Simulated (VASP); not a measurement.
# Zr2InN (P6_3/mmc) in VASP: a series of runs, part 2 of 2

VASP 6.6.1.

## Step 3: Single point, PBE

run.py reads:

```python
from ase import Atoms
from ase.calculators.vasp import Vasp
from ase.dft.bandgap import bandgap

atoms = Atoms(
    ['In', 'In', 'Zr', 'Zr', 'Zr', 'Zr', 'N', 'N'],
    cell=[[3.2902127377, 0.0, 0.0], [-1.6451063689, 2.8494078147, 0.0], [0.0, 0.0, 14.93118155]],
    scaled_positions=[[0.3333333333, 0.6666666667, 0.75], [0.6666666667, 0.3333333333, 0.25], [0.6666666667, 0.3333333333, 0.58383628], [0.3333333333, 0.6666666667, 0.41616372], [0.3333333333, 0.6666666667, 0.08383628], [0.6666666667, 0.3333333333, 0.91616372], [0.0, 0.0, 0.5], [0.0, 0.0, 0.0]],
    pbc=True,
)
calc = Vasp(
    directory='calc',
    xc='pbe',
    pp='PBE',
    setups='minimal',
    prec='Accurate',
    encut=500,
    ediff=1e-07,
    ismear=0,
    sigma=0.05,
    lreal=False,
    lasph=True,
    nelm=80,
    algo='Normal',
    isif=2,
    lwave=False,
    lcharg=False,
    kpts=[9, 9, 2],
    gamma=True,
)
atoms.calc = calc

print('energy (eV):', atoms.get_potential_energy())
print('free energy (eV):', atoms.get_potential_energy(force_consistent=True))
print('forces (eV/A):')
print(atoms.get_forces())
print('stress (eV/A^3, Voigt):', atoms.get_stress())
print('Fermi level (eV):', calc.get_fermi_level())
gap, top, bottom = bandgap(calc)
print('band gap (eV):', gap, 'from (spin, k, band)', top, 'to', bottom)
```

Potentials or basis: VASP PAW PBE potentials, release 64 (In, Zr_sv, N).

Run with:

```
$ python run.py
```

Standard output:

```text
energy (eV): -64.63980028
free energy (eV): -64.6406058
forces (eV/A):
[[-0.         -0.          0.        ]
 [ 0.         -0.          0.        ]
 [ 0.          0.         -0.07320247]
 [-0.         -0.          0.07320247]
 [-0.         -0.         -0.07320247]
 [ 0.          0.          0.07320247]
 [-0.         -0.          0.        ]
 [ 0.         -0.          0.        ]]
stress (eV/A^3, Voigt): [-0.00691263 -0.00691263 -0.00942993 -0.         -0.          0.        ]
Fermi level (eV): 8.99713888
band gap (eV): 0.0 from (spin, k, band) (None, None, None) to (None, None, None)
```

OUTCAR:

```text
ENCUT = 500.000000
   EDIFF = 1.00e-07
   GGA = PE
   PREC = Accurate
   ISIF = 2
   ISMEAR = 0
   NELM = 80
   LASPH = .TRUE.
   LREAL = .FALSE.

 ion  position               nearest neighbor table
   1  0.333  0.667  0.750-   3 3.12   6 3.12   3 3.12   6 3.12   3 3.12   6 3.12
   2  0.667  0.333  0.250-   4 3.12   5 3.12   4 3.12   5 3.12   4 3.12   5 3.12
   3  0.667  0.333  0.584-   7 2.27   7 2.27   7 2.27   1 3.12   1 3.12   1 3.12   4 3.14   4 3.14
                             4 3.14
   4  0.333  0.667  0.416-   7 2.27   7 2.27   7 2.27   2 3.12   2 3.12   2 3.12   3 3.14   3 3.14
                             3 3.14
   5  0.333  0.667  0.084-   8 2.27   8 2.27   8 2.27   2 3.12   2 3.12   2 3.12   6 3.14   6 3.14
                             6 3.14
   6  0.667  0.333  0.916-   8 2.27   8 2.27   8 2.27   1 3.12   1 3.12   1 3.12   5 3.14   5 3.14
                             5 3.14
   7  0.000  0.000  0.500-   3 2.27   4 2.27   3 2.27   4 2.27   3 2.27   4 2.27
   8  0.000  0.000  0.000-   5 2.27   6 2.27   6 2.27   5 2.27   6 2.27   5 2.27

  LATTYP: Found a hexagonal cell.
 ALAT       =     3.2902127377
 C/A-ratio  =     4.5380596151

  Lattice vectors:

 A1 = (   3.2902127377,   0.0000000000,   0.0000000000)
 A2 = (  -1.6451063689,   2.8494078147,   0.0000000000)
 A3 = (   0.0000000000,   0.0000000000,  14.9311815500)

Analysis of symmetry for initial positions (statically):
=====================================================================
 Subroutine PRICEL returns:
 Original cell was already a primitive cell.

 Routine SETGRP: Setting up the symmetry group for a
 hexagonal supercell.

 Subroutine GETGRP returns: Found 24 space group operations
 (whereof 12 operations were pure point group operations)
 out of a pool of 24 trial point group operations.

The static configuration has the point symmetry D_3d.
 The point group associated with its full space group is D_6h.

Analysis of symmetry for dynamics (positions and initial velocities):
=====================================================================
 Subroutine PRICEL returns:
 Original cell was already a primitive cell.

 Routine SETGRP: Setting up the symmetry group for a
 hexagonal supercell.

 Subroutine GETGRP returns: Found 24 space group operations
 (whereof 12 operations were pure point group operations)
 out of a pool of 24 trial point group operations.

The dynamic configuration has the point symmetry D_3d.
 The point group associated with its full space group is D_6h.

 Subroutine INISYM returns: Found 24 space group operations
[... 116 lines left out ...]
   POTIM  = 0.5000    time-step for ionic-motion
   TEBEG  =    0.0;   TEEND  =   0.0 temperature during run
   PSTRESS=    0.0 pullay stress
   NELECT =      64.0000    total number of electrons
   NUPDOWN=      -1.0000    fix difference up-down
   EMIN   =  10.00;   EMAX   =-10.00  energy-range for DOS
   EFERMI =   0.00;   METHOD = LEGACY
   ISMEAR =     0;   SIGMA  =   0.05  broadening in eV -4-tet -1-fermi 0-gaus
   EFERMI_NEDOS =   21; number of points for ismear=-14 and -15
   IALGO  =     38    algorithm
   IMIX   =      4    mixing-type and parameters
     AMIX     =   0.40;   BMIX     =  1.00
     AMIX_MAG =   1.60;   BMIX_MAG =  1.00
  volume/ion in A,a.u.               =      17.50       118.08
  Fermi-wavevector in a.u.,A,eV,Ry     =   1.261180  2.383285 21.641102  1.590576
  Thomas-Fermi vector in A             =   2.394653
   LORBIT       =      0    0 simple, 1 ext, 2 COOP (PROOUT), +10 PAW based schemes
   GGA     = PE    functional components
   LHFCALC =     F    Hartree Fock is set to
   AEXX    =    0.0000 exact exchange contribution
   IVDW    =     0    specifies the selected vdW correction
   LEPSILON=     F    determine dielectric tensor
   LRPA    =     F    only Hartree local field effects (RPA)
 non-spin polarized calculation
 Gauss-broadening in eV      SIGMA  =   0.05
  energy-cutoff  :      500.00
  volume of cell :      139.98
 maximum number of plane-waves:      3618
 NGX is ok and might be reduce to    24
   NGX = 11   NGY = 11   NGZ = 55

 number of electron      63.9999995 magnetization

 Free energy of the ion-electron system (eV)
  ---------------------------------------------------
  ext. energy  EPLUGINS =         0.00000000
  ---------------------------------------------------
  free energy    TOTEN  =       -64.64060580 eV

  energy without entropy =      -64.63899477  energy(sigma->0) =      -64.63980028

 E-fermi :   8.9971     XC(G=0): -11.3510

 val. band max:        8.9897724342   @ k =   0.0000   0.0000   0.0000
 cond. band min:       9.1243275525   @ k =   0.3333   0.2222   0.5000
 fundamental gap:      0.1345551183
 Fermi energy:         8.9971388758

 k-point     1 :       0.0000    0.0000    0.0000
  band No.  band energies     occupation
      1     -40.1032      2.00000
      2     -40.1031      2.00000
      3     -40.0025      2.00000
      4     -40.0024      2.00000
      5     -18.6394      2.00000
      6     -18.6353      2.00000
[... 973 lines left out ...]
     37      10.7278      0.00000
     38      10.7278      0.00000

------------------------ aborting loop because EDIFF is reached ----------------------------------------

  FORCE on cell =-STRESS in cart. coord.  units (eV):
  Direction    XX          YY          ZZ          XY          YZ          ZX
  --------------------------------------------------------------------------------------
  -------------------------------------------------------------------------------------
  Total        0.9676452      0.9676452      1.3200210     -0.0000000      0.0000000      0.0000000
  in kB       11.0752610     11.0752610     15.1084059     -0.0000000      0.0000000      0.0000000
  external PRESSURE =      12.4196426 kB  Pullay stress =       0.0000000 kB

 VOLUME and BASIS-vectors are now :
 -----------------------------------------------------------------------------
  energy-cutoff  :      500.00
  volume of cell :      139.98
      direct lattice vectors                 reciprocal lattice vectors
     3.290212738  0.000000000  0.000000000     0.303931715  0.175475057  0.000000000
    -1.645106369  2.849407815  0.000000000     0.000000000  0.350950115  0.000000000
     0.000000000  0.000000000 14.931181550     0.000000000  0.000000000  0.066973936

 POSITION                                       TOTAL-FORCE (eV/Angst)
 -----------------------------------------------------------------------------------
     -0.00000      1.89961     11.19839        -0.000000     -0.000000      0.000000
      1.64511      0.94980      3.73280         0.000000     -0.000000      0.000000
      1.64511      0.94980      8.71737         0.000000      0.000000     -0.073202
     -0.00000      1.89961      6.21382        -0.000000     -0.000000      0.073202
     -0.00000      1.89961      1.25177        -0.000000     -0.000000     -0.073202
      1.64511      0.94980     13.67941         0.000000      0.000000      0.073202
      0.00000      0.00000      7.46559        -0.000000     -0.000000      0.000000
      0.00000      0.00000      0.00000         0.000000     -0.000000      0.000000
 -----------------------------------------------------------------------------------
    total drift:                                0.000000     -0.000000      0.000000

  FREE ENERGIE OF THE ION-ELECTRON SYSTEM (eV)
  ---------------------------------------------------
  free  energy   TOTEN  =       -64.6406057951 eV

  energy  without entropy=      -64.6389947743  energy(sigma->0) =      -64.63980028
```

INCAR:

```text
ENCUT = 500.000000
SIGMA = 0.050000
EDIFF = 1.00e-07
ALGO = Normal
GGA = PE
PREC = Accurate
ISIF = 2
ISMEAR = 0
NELM = 80
LASPH = .TRUE.
LCHARG = .FALSE.
LWAVE = .FALSE.
LREAL = .FALSE.
```

Wall time 2.2 min (1 thread of Intel Xeon Platinum 8488C (Sapphire Rapids), shared host); peak memory 0.3 GiB.

Results:

* Free energy: -64.6406 eV
* Pressure: 1.2 GPa
* Largest force: 0.073 eV/Å
* Band gap on the k mesh: none (metal or under the smearing width)

Forces in eV/Å, atoms in the order of the input:
```
In   0.000  0.000  0.000
In   0.000  0.000  0.000
Zr   0.000  0.000 -0.073
Zr   0.000  0.000  0.073
Zr   0.000  0.000 -0.073
Zr   0.000  0.000  0.073
N    0.000  0.000  0.000
N    0.000  0.000  0.000
```

## Step 4: Single point, BLYP (atoms moved at random, drawn with an rms of 0.1 Å)

run.py reads:

```python
from ase.calculators.vasp import Vasp
from ase.dft.bandgap import bandgap
from ase.io import read

atoms = read('POSCAR')
calc = Vasp(
    directory='calc',
    xc='blyp',
    pp='PBE',
    setups={'base': 'minimal', 'In': '_d', 'N': '_s'},
    prec='Accurate',
    encut=400,
    ediff=1e-06,
    ismear=-1,
    sigma=0.1,
    lreal=False,
    lasph=True,
    nelm=80,
    algo='Normal',
    isif=2,
    lwave=False,
    lcharg=False,
    kpts=[9, 9, 2],
    gamma=True,
    nbands=52,
)
atoms.calc = calc

print('energy (eV):', atoms.get_potential_energy())
print('free energy (eV):', atoms.get_potential_energy(force_consistent=True))
print('forces (eV/A):')
print(atoms.get_forces())
print('stress (eV/A^3, Voigt):', atoms.get_stress())
print('Fermi level (eV):', calc.get_fermi_level())
gap, top, bottom = bandgap(calc)
print('band gap (eV):', gap, 'from (spin, k, band)', top, 'to', bottom)
```

POSCAR reads:

```
Zr2InN
1.0
    3.2902127377      0.0000000000      0.0000000000
   -1.6451063689      2.8494078147      0.0000000000
    0.0000000000      0.0000000000     14.9311815500
In Zr N
2 4 2
Direct
    0.3493820000      0.6564040000      0.7573080000
    0.6665700000      0.3335710000      0.2559820000
    0.6592210000      0.2816430000      0.5869020000
    0.3696360000      0.6858830000      0.4178220000
    0.3088410000      0.6308600000      0.0847130000
    0.6745750000      0.3371560000      0.9186780000
    0.0215280000      0.0048660000      0.5046310000
   -0.0310620000     -0.0067850000      0.0030030000
```

Potentials or basis: VASP PAW PBE potentials, release 64 (In_d, Zr_sv, N_s).

Run with:

```
$ python run.py
```

Wall time 9.4 min (1 thread of Intel Xeon Platinum 8488C (Sapphire Rapids), shared host); peak memory 0.45 GiB.

Results (log left out):

| Quantity | Value |
| --- | --- |
| Free energy | -57.0210 eV |
| Pressure | 7.7 GPa |
| Largest force | 1.184 eV/Å |
| Band gap on the k mesh | none (metal or under the smearing width) |

Forces in eV/Å, atoms in the order of the input:
```
In  -0.099 -0.026 -0.607
In   0.037 -0.005 -0.609
Zr   0.013  0.979  0.640
Zr  -0.234 -0.290  0.293
Zr  -0.346  0.612  0.878
Zr  -0.583 -0.218 -0.093
N    0.097 -0.674 -0.370
N    1.115 -0.378 -0.131
```

Stress tensor (GPa, compression positive):
```
 7.94 -0.21  0.47
-0.21  7.98  1.55
 0.47  1.55  7.24
```

Levels at points of the mesh, in eV from the Fermi level:
```csv
k point,band 40,band 41,band 42,band 43,band 44,band 45
"(0.00, 0.00, 0.00)",-0.13,0.32,0.36,0.39,0.54,1.35
"(0.00, 0.00, 0.50)",-0.25,0.32,0.36,0.39,0.54,1.36
```

Caveat: the PAW data sets were made with another functional, which shifts forces and pressure a little.
